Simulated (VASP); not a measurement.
A run of VASP 6.6.1 is set up as follows.

File INCAR:

```
SYSTEM = TlAsF6
PREC = Accurate ; ENCUT = 520
EDIFF = 1E-6 ; ISMEAR = 0
SIGMA = 0.01 ; LREAL = Auto
LASPH = .TRUE. ; NELM = 80
ALGO = Normal ; ISIF = 2
LWAVE = .FALSE. ; LCHARG = .FALSE.
GGA = CA ; NBANDS = 278
LUSENCCL = .FALSE.
```

KPOINTS

```
Automatic mesh
0
G
  1 1 1
  0 0 0
```

Contents of POSCAR:

```
TlAsF6
1.0
    7.4414477976      4.2963218890      4.9654465514
   -7.4414477976      4.2963218890      4.9654465514
    0.0000000000     -8.5926437782      4.9654465514
Tl As F
8 8 48
Direct
    0.0000000000      0.0000000000      0.0000000000
    0.0000000000      0.0000000000      0.5000000000
    0.0000000000      0.5000000000      0.0000000000
    0.0000000000      0.5000000000      0.5000000000
    0.5000000000      0.0000000000      0.0000000000
    0.5000000000      0.0000000000      0.5000000000
    0.5000000000      0.5000000000      0.0000000000
    0.5000000000      0.5000000000      0.5000000000
    0.2500000000      0.2500000000      0.2500000000
    0.2500000000      0.2500000000      0.7500000000
    0.2500000000      0.7500000000      0.2500000000
    0.2500000000      0.7500000000      0.7500000000
    0.7500000000      0.2500000000      0.2500000000
    0.7500000000      0.2500000000      0.7500000000
    0.7500000000      0.7500000000      0.2500000000
    0.7500000000      0.7500000000      0.7500000000
    0.3490240500      0.3947491150      0.2115190800
    0.3947491150      0.2115190800      0.3490240500
    0.1052508850      0.2884809200      0.1509759500
    0.2115190800      0.3490240500      0.3947491150
    0.2884809200      0.1509759500      0.1052508850
    0.1509759500      0.1052508850      0.2884809200
    0.3490240500      0.3947491150      0.7115190800
    0.3947491150      0.2115190800      0.8490240500
    0.1052508850      0.2884809200      0.6509759500
    0.2115190800      0.3490240500      0.8947491150
    0.2884809200      0.1509759500      0.6052508850
    0.1509759500      0.1052508850      0.7884809200
    0.3490240500      0.8947491150      0.2115190800
    0.3947491150      0.7115190800      0.3490240500
    0.1052508850      0.7884809200      0.1509759500
    0.2115190800      0.8490240500      0.3947491150
    0.2884809200      0.6509759500      0.1052508850
    0.1509759500      0.6052508850      0.2884809200
    0.3490240500      0.8947491150      0.7115190800
    0.3947491150      0.7115190800      0.8490240500
    0.1052508850      0.7884809200      0.6509759500
    0.2115190800      0.8490240500      0.8947491150
    0.2884809200      0.6509759500      0.6052508850
    0.1509759500      0.6052508850      0.7884809200
    0.8490240500      0.3947491150      0.2115190800
    0.8947491150      0.2115190800      0.3490240500
    0.6052508850      0.2884809200      0.1509759500
    0.7115190800      0.3490240500      0.3947491150
    0.7884809200      0.1509759500      0.1052508850
    0.6509759500      0.1052508850      0.2884809200
    0.8490240500      0.3947491150      0.7115190800
    0.8947491150      0.2115190800      0.8490240500
    0.6052508850      0.2884809200      0.6509759500
    0.7115190800      0.3490240500      0.8947491150
    0.7884809200      0.1509759500      0.6052508850
    0.6509759500      0.1052508850      0.7884809200
    0.8490240500      0.8947491150      0.2115190800
    0.8947491150      0.7115190800      0.3490240500
    0.6052508850      0.7884809200      0.1509759500
    0.7115190800      0.8490240500      0.3947491150
    0.7884809200      0.6509759500      0.1052508850
    0.6509759500      0.6052508850      0.2884809200
    0.8490240500      0.8947491150      0.7115190800
    0.8947491150      0.7115190800      0.8490240500
    0.6052508850      0.7884809200      0.6509759500
    0.7115190800      0.8490240500      0.8947491150
    0.7884809200      0.6509759500      0.6052508850
    0.6509759500      0.6052508850      0.7884809200
```

Potentials or basis: VASP PAW LDA potentials, release 64 (Tl_d, As, F).

The run is started by

```console
$ cat potpaw_LDA.64/Tl_d/POTCAR potpaw_LDA.64/As/POTCAR potpaw_LDA.64/F/POTCAR > POTCAR
$ mpirun -np 1 vasp_gam > vasp.out
```

Q: What does it give for the band gap on the k mesh?

A: 4.60 eV.

Q: Estimate the largest force.

A: 0.149 eV/Å.

Forces on the atoms (eV/Å):
```
Tl   0.000  0.000  0.000
Tl   0.000  0.000  0.000
Tl   0.000  0.000  0.000
Tl   0.000  0.000  0.000
Tl   0.000  0.000  0.000
Tl   0.000  0.000  0.000
Tl   0.000  0.000  0.000
Tl   0.000  0.000  0.000
As   0.000  0.000  0.000
As   0.000  0.000  0.000
As   0.000  0.000  0.000
As   0.000  0.000  0.000
As   0.000  0.000  0.000
As   0.000  0.000  0.000
As   0.000  0.000  0.000
As   0.000  0.000  0.000
F   -0.017  0.111  0.098
F    0.105 -0.041  0.098
F   -0.105  0.041 -0.098
F   -0.088 -0.070  0.098
F    0.088  0.070 -0.098
F    0.017 -0.111 -0.098
F   -0.017  0.111  0.098
F    0.105 -0.041  0.098
F   -0.105  0.041 -0.098
F   -0.088 -0.070  0.098
F    0.088  0.070 -0.098
F    0.017 -0.111 -0.098
F   -0.017  0.111  0.098
F    0.105 -0.041  0.098
F   -0.105  0.041 -0.098
F   -0.088 -0.070  0.098
F    0.088  0.070 -0.098
F    0.017 -0.111 -0.098
F   -0.017  0.111  0.098
F    0.105 -0.041  0.098
F   -0.105  0.041 -0.098
F   -0.088 -0.070  0.098
F    0.088  0.070 -0.098
F    0.017 -0.111 -0.098
F   -0.017  0.111  0.098
F    0.105 -0.041  0.098
F   -0.105  0.041 -0.098
F   -0.088 -0.070  0.098
F    0.088  0.070 -0.098
F    0.017 -0.111 -0.098
F   -0.017  0.111  0.098
F    0.105 -0.041  0.098
F   -0.105  0.041 -0.098
F   -0.088 -0.070  0.098
F    0.088  0.070 -0.098
F    0.017 -0.111 -0.098
F   -0.017  0.111  0.098
F    0.105 -0.041  0.098
F   -0.105  0.041 -0.098
F   -0.088 -0.070  0.098
F    0.088  0.070 -0.098
F    0.017 -0.111 -0.098
F   -0.017  0.111  0.098
F    0.105 -0.041  0.098
F   -0.105  0.041 -0.098
F   -0.088 -0.070  0.098
F    0.088  0.070 -0.098
F    0.017 -0.111 -0.098
```

Caveat: the k points lie up to 0.64 Å⁻¹ apart; spin-orbit coupling is left out, which moves the levels of the heavy elements. A k mesh can miss the band edges.

Timing: the LDA single point behind this (64 atoms in its input) took 58 s of wall time on one NVIDIA H100 GPU, with one MPI rank of AMD EPYC 7R13 (Zen 3). The host and GPU were shared with other jobs, which can slow a run.
